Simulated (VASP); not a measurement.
Shape and ions are relaxed at each volume.

Energy against volume of P (black). Level of theory: PBE GGA with D3 dispersion (Becke-Johnson damping), VASP's PBE PAW potentials (set 64) (plane waves; VASP).

```json
[
 {"V (Å³/atom)": "16.498", "E (eV/atom)": "-5.73503"},
 {"V (Å³/atom)": "17.025", "E (eV/atom)": "-5.74011"},
 {"V (Å³/atom)": "17.552", "E (eV/atom)": "-5.74204"},
 {"V (Å³/atom)": "18.078", "E (eV/atom)": "-5.74126"},
 {"V (Å³/atom)": "18.605", "E (eV/atom)": "-5.73814"}
]
```

**Question.** Fit a third-order Birch-Murnaghan equation of state.

**Answer.** 
```json
{
 "volume_per_atom": "17.65 Å³/atom",
 "bulk_modulus": "26.8 GPa",
 "pressure_derivative_of_the_bulk_modulus": "4.06"
}
```

Measured: bulk modulus 29.8 GPa (computed value off by -10.0 %), as given by Hermann Muhammad et al., Nanoscale (2024), arXiv:2307.07533. The calculation is for a static lattice, while the measured bulk modulus holds thermal and zero-point effects, which normally soften a crystal and so don't explain why the computed value is the lower one.

The compound is P in the black structure. It was relaxed first, which changed the volume by -7 %.
